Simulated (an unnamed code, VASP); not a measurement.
# TaC in two plane-wave programs

Wanted: the spread between two codes on one cell, functional and k mesh. The cell is taken from a series of runs on this material, whose earlier steps may have relaxed, scaled, displaced or heated it; both programs get it as it stands.

Method: plane waves, with VASP 6.6.1 beside it; PBEsol, in the unnamed code.

## Step 1: The starting structure

It takes space group R-3m (No. 166, trigonal). The conventional cell has a = 3.233 Å, b = 3.233 Å, c = 7.529 Å, α = 90.00°, β = 90.00°, γ = 120.00°. Nearest to C lie 6 Ta at 2.25 Å. Nearest to Ta lie 6 C at 2.25 Å. Farther neighbours are not listed.

## Step 2: unnamed code: zone-centre phonons, PBEsol

The unnamed code runs on its PAW soft_1 files.

Second derivatives magnify differences that forces hide, and they need a tight electronic threshold.

input.yaml

```yaml
crystal:
  lattice:
    - [-0.0752612464, 2.2110930074, 2.2110930074]
    - [2.2110930074, -0.0752612464, 2.2110930074]
    - [2.2110930074, 2.2110930074, -0.0752612464]
  atoms:
    - { symbol: C, position: [0.5, 0.5, 0.5] }
    - { symbol: Ta, position: [0.0, 0.0, 0.0] }
kpoints:
  mp_grid: { grid: [16, 16, 16] }
hamiltonian:
  xc: pbesol
  pseudopotentials: { kind: paw, paw: { folder: soft_1 }, xc_functional: pbe }
scf:
  occupations: { method: methfessel_paxton, width: 0.2 }
output:
  eigenvalues: true
phonons:
  method: dfpt
```

Launch:

```
> dft run input.yaml --threads 4 --pin off --max-ram 10240MiB --backend cpu --events-out ev --progress --plain --runs-dir out
```

Numbers of over 12 decimals in the logs are rounded to 6 here.

What it wrote:

```text
Engine: dft, aarch64-unknown-linux-gnu
Pseudopotentials: kind: paw
Pseudopotential: C, paw, valence charge 4, recommended cutoff 420 eV (normal), soft_1/C.paw
Pseudopotential: Ta, paw, valence charge 13, recommended cutoff 420 eV (normal), soft_1/Ta.paw
Functional definition: PBEsol
  exchange = pbesol_x
  correlation = pbesol_c
Crystal: 2 atoms, lattice volume = 22.723 Å³
Basis set: ecut = 420 eV, 447 PW (Γ), exchange–correlation on 48×48×48 points (8 copies of the dense FFT grid, shifted against one another)
Bands: 13, of which v1, the nominal top of the filled ones, is band 9 counted from 1 (8 counted from 0)
Symmetry: 12 space group operations
k-points: 1098 of 4096 (irreducible under 2 space group operations, time reversal used)
Non-local potential: C, projectors of the file, l = 0: 2, l = 1: 2, l = 2: 1
Non-local potential: Ta, projectors of the file, l = 0: 3, l = 1: 2, l = 2: 2, l = 3: 1
PAW form: soft (Blöchl's): semilocal exchange-correlation on the pseudo side does not see the compensation charge
PAW frozen core: C, regenerated for the run's functional, and the local potential with it (the file was generated under x = pbe(κ = 0.804, μ = 0.219515), c = pbe(β = 0.066725))
PAW frozen core: Ta, regenerated for the run's functional, and the local potential with it (the file was generated under x = pbe(κ = 0.804, μ = 0.219515), c = pbe(β = 0.066725))
PAW one-centre angular grid: C, 110 points (default); XC on 64 Gauss nodes
PAW one-centre angular grid: Ta, 590 points (default); XC on 64 Gauss nodes
Initial density: superposition of atomic densities (chi_scale 0.1, normalization cell, long waves kept (reshape's long-wave potential 0.00 eV rms))
Initial wavefunctions: pseudopotential atomic-orbital guess
Functional: x = pbesol(κ = 0.804, μ = 0.123457), c = pbesol(β = 0.046)
SCF iter   1: F=—  HF=-10056.195206 eV  |F-HF|=—  |Δ(HF+E_count)|=         —  Δρ=9.85e-2  dr2=3.20e0  ethr=3.10e-3  ⟨swp⟩=5.0  Hψ=153711  notcnv=0
automatic band count: the SCF goes on with 17 bands, as 13 were too few: they end inside the smearing window of the response
preconditioner: auto → none  [metal: Δε(μ)=0.001 eV  Ē_g=14.850 eV  σ=0.200 eV  W_gap=0.00  n_scr=8 (ndim 8)  ℏωp=23.4 eV  f_vac=0.000  D(μ)=0.64/eV (n_scr^D=0)  sad-step TF]
SCF iter   2: F=—  HF=-10055.858912 eV  |F-HF|=—  |Δ(HF+E_count)|=   3.36e-1  S|Δr|=    0.00e0  Δρ=7.47e-2  dr2=1.85e0  ethr=3.10e-3  ⟨swp⟩=1.1  Hψ=27544  notcnv=0  defer=80
SCF iter   3: F=—  HF=-10055.418131 eV  |F-HF|=—  |Δ(HF+E_count)|=   4.41e-1  S|Δr|=    0.00e0  Δρ=2.00e-2  dr2=1.29e-1  ethr=3.10e-3  ⟨swp⟩=2.1  Hψ=25599  notcnv=0  defer=80
SCF iter   4: F=—  HF=-10055.385615 eV  |F-HF|=—  |Δ(HF+E_count)|=   3.25e-2  S|Δr|=    0.00e0  Δρ=7.34e-4  dr2=8.28e-5  ethr=7.61e-4  ⟨swp⟩=1.1  Hψ=26730  notcnv=0  defer=2809
SCF iter   5: F=—  HF=-10055.385629 eV  |F-HF|=—  |Δ(HF+E_count)|=   1.41e-5  S|Δr|=    0.00e0  Δρ=9.93e-5  dr2=1.19e-6  ethr=4.87e-7  ⟨swp⟩=2.1  Hψ=21803  notcnv=0  defer=2896
SCF iter   6: F=—  HF=-10055.385628 eV  |F-HF|=—  |Δ(HF+E_count)|=   8.90e-7  S|Δr|=    0.00e0  Δρ=2.03e-5  dr2=2.24e-8  ethr=6.98e-9  ⟨swp⟩=2.0  Hψ=24540  notcnv=0  defer=3074
SCF iter   7: F=—  HF=-10055.385628 eV  |F-HF|=—  |Δ(HF+E_count)|=   1.27e-8  S|Δr|=    0.00e0  Δρ=2.81e-6  dr2=1.12e-9  ethr=1.32e-10  ⟨swp⟩=1.9  Hψ=20759  notcnv=0  defer=3074
SCF iter   8: F=-10055.385628 eV  HF=-10055.385628 eV  |F-HF|=0.00e0  |Δ(HF+E_count)|=  3.46e-11  S|Δr|=    0.00e0  Δρ=2.23e-7  dr2=5.88e-12  ethr=1.00e-12  ⟨swp⟩=9.8  Hψ=99088  notcnv=0
SCF 1 converged in 8 iterations: F = -10055.385628 eV  dr2 = 5.88e-12
  greatest PAW one-centre occupation: 0.999 electrons in one spin orbital (limit 2), on the Ta atom at site 1 (counted from 0), in its partial waves of l = 0
DFPT response loops at Γ: preconditioner auto → Kerker (q_TF=auto, 2.599 Å⁻¹) (partly filled bands, converged f_vac=0.000); β = 1.00, the filter's whole step (`scf.mixing.beta` (0.50) is not read by the response loops under this deck's `scf.mixing.preconditioner`; to damp them name `kerker` or `kerker_dos`, under which they read `scf.mixing.beta`, and type it under 1.00, their step now; both keys bind the ground state too); Broyden in place of MSR1
SCF converged after 8 iterations
Stability not checked: this state was not tested for a lower state beside it, because cold or Methfessel-Paxton smearing, or corrected tetrahedra, fill the levels in a way that the test cannot read (fill_not_monotonic; see scf.lower_state_search)
Free energy (F): -10055.385628 eV
Harris-Foulkes:  -10055.385628 eV  (|F-HF|=0.00e0)
Internal energy: -10055.387428 eV  (E = F + TS)
E sigma→0 (E₀):  -10055.386078 eV
Entropy (-TS):   0.001800 eV (0.900 meV/atom)
Fermi energy:    19.163858 eV
--- Per-component energies (eV) ---
  E_band       = -77.455251
  E_kinetic    = 477.714484
  E_local      = -564.927380  (includes V_loc(G=0)·N_el)
  E_nonlocal   = 14.750751
  E_hartree    = 199.756948
  E_xc         = -366.017868
  E_vxc        = -291.965421  (∫ρ·V_xc dr)
  E_paw        = -8277.186743  (= ΣΔE_a)
  E_vpaw       = -112.541681  (= ΣTr[D̂ρ^β])
  E_aug_tail   = 0.000127  (compensation charges beyond the density's cutoff)
  E_ewald      = -1539.712559
  E_core_change = 0.234813  (= ΣΔE_core)
  E_smearing   = 0.001800  (= −TS)
  E_closure    = -0.000000  (closes the sum)
  Σ components = -10055.385628   (vs F -10055.385628, Δ=0.00e0)
--- Band table (eV; the first three rows and the last of 1098) ---
  k-point 0: bands = [... 5 lower, 17.6038, 17.6038, 18.3505, 18.6134, 18.6134, 18.9785, 19.8348, 19.8348, ... 4 higher]
  k-point 1: bands = [... 5 lower, 17.1062, 17.3654, 17.9503, 18.2950, 18.6069, 19.0334, 20.5971, 20.6776, ... 4 higher]
  k-point 2: bands = [... 5 lower, 16.1348, 16.5937, 17.0809, 18.3865, 18.7908, 19.4657, 21.8835, 21.9507, ... 4 higher]
  k-point 1097: bands = [... 5 lower, 10.6932, 13.5402, 13.5402, 22.0600, 22.0600, 22.9588, 24.1042, 29.1407, ... 4 higher]
--- Phonons (Γ-DFPT): 2 representative perturbations + reference, on 1098 of 4096 k-points (Σ response iterations 6) ---
  k mesh reduced under 2 symmetry operations, with k and −k counted as one. Each operation leaves every solved perturbation unchanged. A smaller set is not used because it would not reduce the number of displacements times k-points to solve
  ASR residual: 1.185e-4 → 0.000e0 eV/Å²; symmetrization residual: 3.291e-7 eV/Å²
  ASR residual per site (eV/Å²): 1.18e-4 6.75e-5
  Γ frequencies (cm⁻¹): 0.00 0.00 0.00 514.40 514.40 530.88
  non-analytic LO–TO correction: not included (Born effective charges unavailable; polar crystals: no LO–TO splitting at Γ)
```

It took 28 s on 4 threads of Arm Neoverse V1, shared host; peak memory 1.2 GiB.

## Step 3: VASP: zone-centre phonons, PBEsol

The same cell, functional, mesh and smearing now go to VASP, with its own data sets.

Lines of VASP's logs that name or quote its potential files are left out.

INCAR

```
SYSTEM = TaC
PREC = Accurate
ENCUT = 600
EDIFF = 1E-08
NELM = 120
ISMEAR = 1
SIGMA = 0.2
LREAL = .FALSE.
ALGO = Normal
GGA = PS
NBANDS = 13
LASPH = .TRUE.
LORBIT = 11
LWAVE = .FALSE.
LCHARG = .FALSE.
ISIF = 2
IBRION = 8
GGA_COMPAT = .FALSE.
KPAR = 2
```

POSCAR

```
TaC
1.0
   -0.0752612464      2.2110930074      2.2110930074
    2.2110930074     -0.0752612464      2.2110930074
    2.2110930074      2.2110930074     -0.0752612464
C Ta
1 1
Direct
    0.5000000000      0.5000000000      0.5000000000
    0.0000000000      0.0000000000      0.0000000000
```

KPOINTS

```
Automatic mesh
0
Gamma
16 16 16
0 0 0
```

PAW data sets: C and Ta_pv (PBE family, release 64).

Launch:

```
> mpirun -np 2 vasp_std
```

What it wrote:

```text
[banner, memory and clock lines left out]
running    2 mpi-ranks, on    1 nodes
 distrk:  each k-point on    1 cores,    2 groups
 distr:  one band on    1 cores,    1 groups

 POSCAR found type information on POSCAR C Ta
 POSCAR found :  2 types and       2 ions
|                                                                             |
|               ----> ADVICE to this user running VASP <----                  |
|                                                                             |
|     You enforced a specific xc type in the INCAR file but a different       |
|     [... a line on the potential file left out ...]
|     I HOPE YOU KNOW WHAT YOU ARE DOING!                                     |
|                                                                             |

 LDA part: xc-table for (Slater+PW92), standard interpolation
 POSCAR, INCAR and KPOINTS ok, starting setup
 FFT: planning ... GRIDC
 FFT: planning ... GRID_SOFT
 FFT: planning ... GRID
 WAVECAR not read
 entering main loop
       N       E                     dE             d eps       ncg     rms          rms(c)
DAV:   1     0.868151170923E+02    0.86815E+02   -0.86499E+03 10842   0.126E+03
DAV:   2    -0.235694235289E+02   -0.11038E+03   -0.10540E+03 13247   0.315E+02
DAV:   3    -0.266902549056E+02   -0.31208E+01   -0.30777E+01 13213   0.470E+01
DAV:   4    -0.267142518076E+02   -0.23997E-01   -0.23966E-01 12085   0.437E+00
DAV:   5    -0.267144155017E+02   -0.16369E-03   -0.16369E-03 13116   0.334E-01    0.234E+01
DAV:   6    -0.235401201792E+02    0.31743E+01   -0.86068E+00 12720   0.260E+01    0.863E+00
DAV:   7    -0.234899578381E+02    0.50162E-01   -0.41497E-01 12412   0.501E+00    0.566E+00
DAV:   8    -0.234597742824E+02    0.30184E-01   -0.12321E-01 12942   0.268E+00    0.108E+00
DAV:   9    -0.234544697868E+02    0.53045E-02   -0.15216E-02 12687   0.786E-01    0.129E-01
DAV:  10    -0.234544182542E+02    0.51533E-04   -0.81806E-04 13683   0.343E-01    0.430E-02
DAV:  11    -0.234543686645E+02    0.49590E-04   -0.91835E-05 12860   0.912E-02    0.981E-03
DAV:  12    -0.234543688527E+02   -0.18822E-06   -0.10502E-05 13072   0.277E-02    0.379E-03
DAV:  13    -0.234543684325E+02    0.42023E-06   -0.21665E-07 13107   0.446E-03    0.330E-03
DAV:  14    -0.234543684123E+02    0.20189E-07   -0.90214E-08 13012   0.232E-03    0.290E-04
DAV:  15    -0.234543684145E+02   -0.21353E-08   -0.21898E-09  5851   0.421E-04
   1 F= -.23454368E+02 E0= -.23454940E+02  d E =0.171404E-02
 Linear response reoptimize wavefunctions to high precision
DAV:   1    -0.234543684152E+02   -0.74988E-09   -0.26505E-10  6721   0.153E-04
DAV:   2    -0.234543684152E+02   -0.34106E-11   -0.29232E-11  5516   0.473E-05
 Linear response DOF=           2
 Linear response progress:
  Degree of freedom:   1/  2
       N       E                     dE             d eps       ncg     rms          rms(c)
RMM:   1    -0.122812367278E+00   -0.12281E+00    0.34469E-02 63583   0.209E+00
RMM:   2    -0.118764994873E+00    0.40474E-02   -0.33696E-03 49567   0.397E-01    0.142E-01
RMM:   3    -0.119106230107E+00   -0.34124E-03   -0.77309E-04 44150   0.173E-01    0.675E-02
RMM:   4    -0.119920813459E+00   -0.81458E-03   -0.40435E-04 46939   0.120E-01    0.170E-02
RMM:   5    -0.119953660416E+00   -0.32847E-04   -0.16617E-05 51228   0.317E-02    0.297E-03
RMM:   6    -0.119959606023E+00   -0.59456E-05   -0.12350E-06 50837   0.738E-03    0.121E-03
RMM:   7    -0.119951705324E+00    0.79007E-05   -0.14506E-07 53214   0.231E-03    0.215E-04
RMM:   8    -0.119953587332E+00   -0.18820E-05   -0.20804E-08 53995   0.719E-04    0.115E-04
RMM:   9    -0.119952643236E+00    0.94410E-06   -0.67306E-09 53375   0.265E-04    0.165E-05
RMM:  10    -0.119952540160E+00    0.10308E-06   -0.11863E-08 59318   0.835E-05    0.848E-06
RMM:  11    -0.119952600249E+00   -0.60089E-07   -0.50892E-09 56095   0.249E-05    0.149E-06
RMM:  12    -0.119952612048E+00   -0.11799E-07    0.11736E-09 53699   0.865E-06    0.752E-07
RMM:  13    -0.119952607654E+00    0.43942E-08   -0.10980E-09 36189   0.309E-06    0.338E-07
 first order change of Fermi-energy  -0.39782E-04
 force on displaced ion       1 direction 1 : -11.224  -0.238  -0.238
 Linear response progress:
  Degree of freedom:   2/  2
       N       E                     dE             d eps       ncg     rms          rms(c)
RMM:   1    -0.143064301669E+00   -0.14306E+00    0.10968E+01 29194   0.268E+01
RMM:   2    -0.171981675481E+00   -0.28917E-01   -0.29052E-02 44730   0.164E+00    0.119E-01
RMM:   3    -0.170960852292E+00    0.10208E-02   -0.18372E-03 53528   0.314E-01    0.579E-02
RMM:   4    -0.170178973867E+00    0.78188E-03   -0.26456E-04 57699   0.124E-01    0.208E-02
RMM:   5    -0.169923210139E+00    0.25576E-03   -0.27188E-05 58349   0.291E-02    0.464E-03
RMM:   6    -0.169910042985E+00    0.13167E-04   -0.48555E-06 56089   0.993E-03    0.101E-03
RMM:   7    -0.169905751642E+00    0.42913E-05   -0.18368E-06 59489   0.343E-03    0.399E-04
RMM:   8    -0.169906735809E+00   -0.98417E-06   -0.12263E-06 58578   0.144E-03    0.112E-04
RMM:   9    -0.169907910841E+00   -0.11750E-05   -0.55630E-07 57759   0.666E-04    0.498E-05
RMM:  10    -0.169908416697E+00   -0.50586E-06   -0.35615E-07 56448   0.368E-04    0.205E-05
RMM:  11    -0.169908673257E+00   -0.25656E-06   -0.16400E-07 58473   0.210E-04    0.554E-06
RMM:  12    -0.169908686335E+00   -0.13077E-07   -0.11572E-07 58273   0.113E-04    0.203E-06
RMM:  13    -0.169908687040E+00   -0.70501E-09   -0.60510E-08 58237   0.650E-05    0.305E-06
 first order change of Fermi-energy   0.39889E-03
 force on displaced ion       2 direction 1 : -11.228  -0.239  -0.239
 Linear response finished
```

Parts of OUTCAR (step 3):

```text
ion  position               nearest neighbor table
   1  0.500  0.500  0.500-   2 2.25   2 2.25   2 2.25   2 2.25   2 2.25   2 2.25
   2  0.000  0.000  0.000-   1 2.25   1 2.25   1 2.25   1 2.25   1 2.25   1 2.25

  LATTYP: Found a trigonal (rhomboedric) cell.
 ALAT       =     3.1278633010
 COS(alpha) =     0.4656921991

 Subroutine GETGRP returns: Found 12 space group operations
 (whereof 12 operations were pure point group operations)

The static configuration has the point symmetry D_3d.

 Found    417 irreducible k-points:

   k-points           NKPTS =    417   k-points in BZ     NKDIM =    417   number of bands    NBANDS=     13

   dimension x,y,z NGX =    28 NGY =   28 NGZ =   28
   dimension x,y,z NGXF=    56 NGYF=   56 NGZF=   56

   ENCUT  =  600.0 eV  44.10 Ry    6.64 a.u.   6.25  6.25  6.25*2*pi/ulx,y,z

   NELECT =      15.0000    total number of electrons

 k-points in reciprocal lattice and weights: Automatic mesh
   0.00000000  0.00000000  0.00000000       0.000
   0.06250000  0.00000000  0.00000000       0.001
   0.12500000  0.00000000  0.00000000       0.001
   0.18750000  0.00000000  0.00000000       0.001
   0.25000000  0.00000000  0.00000000       0.001
   0.31250000  0.00000000  0.00000000       0.001
   0.37500000  0.00000000  0.00000000       0.001
   0.43750000  0.00000000 -0.00000000       0.001
   0.50000000  0.00000000  0.00000000       0.001
[...]
-0.43750000  0.50000000  0.43750000       0.001
   0.50000000  0.50000000  0.50000000       0.000

 average (electrostatic) potential at core
       1 -47.2037       2 -35.3945

  Total       -1.6034036     -1.6034036     -1.6034036      0.8462319      0.8462319      0.8462319
  in kB     -113.0535650   -113.0535650   -113.0535650     59.6665302     59.6665302     59.6665302
  external PRESSURE =    -113.0535650 kB  Pullay stress =       0.0000000 kB

  energy-cutoff  :      600.00
  volume of cell :       22.72
      direct lattice vectors                 reciprocal lattice vectors
    -0.075261246  2.211093007  2.211093007    -0.214902464  0.222475077  0.222475077
     2.211093007 -0.075261246  2.211093007     0.222475077 -0.214902464  0.222475077
     2.211093007  2.211093007 -0.075261246     0.222475077  0.222475077 -0.214902464

 POSITION                                       TOTAL-FORCE (eV/Angst)
 -----------------------------------------------------------------------------------
      2.17346      2.17346      2.17346        -0.000000      0.000000      0.000000
      0.00000      0.00000      0.00000         0.000000     -0.000000     -0.000000
 -----------------------------------------------------------------------------------
    total drift:                                0.000000      0.000000      0.000000

 Eigenvectors and eigenvalues of the dynamical matrix
 ----------------------------------------------------

   1 f  =   15.933641 THz   100.114021 2PiTHz  531.489066 cm-1    65.896216 meV
             X         Y         Z           dx          dy          dz
      2.173462  2.173462  2.173462    -0.559084   -0.559084   -0.559084
      0.000000  0.000000  0.000000     0.144077    0.144077    0.144077

   2 f  =   15.439634 THz    97.010081 2PiTHz  515.010750 cm-1    63.853166 meV
             X         Y         Z           dx          dy          dz
      2.173462  2.173462  2.173462    -0.731050    0.104678    0.626372
      0.000000  0.000000  0.000000     0.188379   -0.026974   -0.161405

   3 f  =   15.439634 THz    97.010081 2PiTHz  515.010750 cm-1    63.853166 meV
             X         Y         Z           dx          dy          dz
      2.173462  2.173462  2.173462    -0.301200    0.783708   -0.482508
      0.000000  0.000000  0.000000     0.077614   -0.201948    0.124334

   4 f/i=    0.000624 THz     0.003920 2PiTHz    0.020809 cm-1     0.002580 meV
             X         Y         Z           dx          dy          dz
      2.173462  2.173462  2.173462    -0.139596    0.198319   -0.058723
      0.000000  0.000000  0.000000    -0.541736    0.769625   -0.227889

   5 f/i=    0.000624 THz     0.003920 2PiTHz    0.020809 cm-1     0.002580 meV
             X         Y         Z           dx          dy          dz
      2.173462  2.173462  2.173462     0.148403    0.046692   -0.195095
      0.000000  0.000000  0.000000     0.575915    0.181200   -0.757115

   6 f/i=    0.000934 THz     0.005870 2PiTHz    0.031160 cm-1     0.003863 meV
             X         Y         Z           dx          dy          dz
      2.173462  2.173462  2.173462    -0.144077   -0.144077   -0.144077
      0.000000  0.000000  0.000000    -0.559084   -0.559084   -0.559084

 ELASTIC MODULI CONTR FROM IONIC RELAXATION (kBar)
 Direction    XX          YY          ZZ          XY          YZ          ZX
 --------------------------------------------------------------------------------
 XX           0.0000      0.0000      0.0000      0.0000      0.0000      0.0000
 YY           0.0000      0.0000      0.0000      0.0000      0.0000      0.0000
 ZZ           0.0000      0.0000      0.0000      0.0000      0.0000      0.0000
 XY           0.0000      0.0000      0.0000      0.0000      0.0000      0.0000
 YZ           0.0000      0.0000      0.0000      0.0000      0.0000      0.0000
 ZX           0.0000      0.0000      0.0000      0.0000      0.0000      0.0000
 --------------------------------------------------------------------------------
```

## Step 4: Differences

Known differences besides the potentials themselves: the data sets hold 17 valence electrons in the unnamed code (on its PAW soft_1 files) and 15 in VASP; the cutoff is 420 eV in the unnamed code and 600 eV in VASP; the unnamed code makes its cores anew for this functional, VASP keeps those of its PBE data sets. Total energies have different zeros and are not compared.

Both answers:

| quantity | unnamed code | VASP | difference |
| --- | --- | --- | --- |
| optical mode 1 to 2 (cm⁻¹) | 514.4 | 515.0 | -0.12 % |
| optical mode 3 (cm⁻¹) | 530.9 | 531.5 | -0.11 % |

Modes are paired by rising frequency, not by their patterns, so a pair may set unlike modes beside each other; they are those without the splitting of longitudinal modes.

## Step 5: Summary of results

| Quantity | Value |
| --- | --- |
| r.m.s. difference of the optical zone-centre modes, each program's sorted by frequency (zone-centre phonons, PBEsol) | 0.61 cm⁻¹ |

In words: The r.m.s. difference of the optical zone-centre modes, each program's sorted by frequency is 0.61 cm⁻¹ (zone-centre phonons, PBEsol). The data sets hold unlike numbers of valence electrons (17 in the unnamed code and 15 in VASP), so part of the differences may come from the potentials. How closely two codes agree says nothing of how well the functional describes the real material.

[Lines on the potential files, build, host, timing and source positions are cut from VASP's logs without a mark.]

[Logs are printed without paths, hosts, clocks, repeated set-up lines and the standing remarks that a program may print on its own settings, such as how far it seeks lower states.]

[Hosts, paths, dates, database ids (printed as entryN), source tags and the programs' standing remarks are cut or masked in the printed files.]

[VASP runs that did not converge can be left out without a line of their own.]
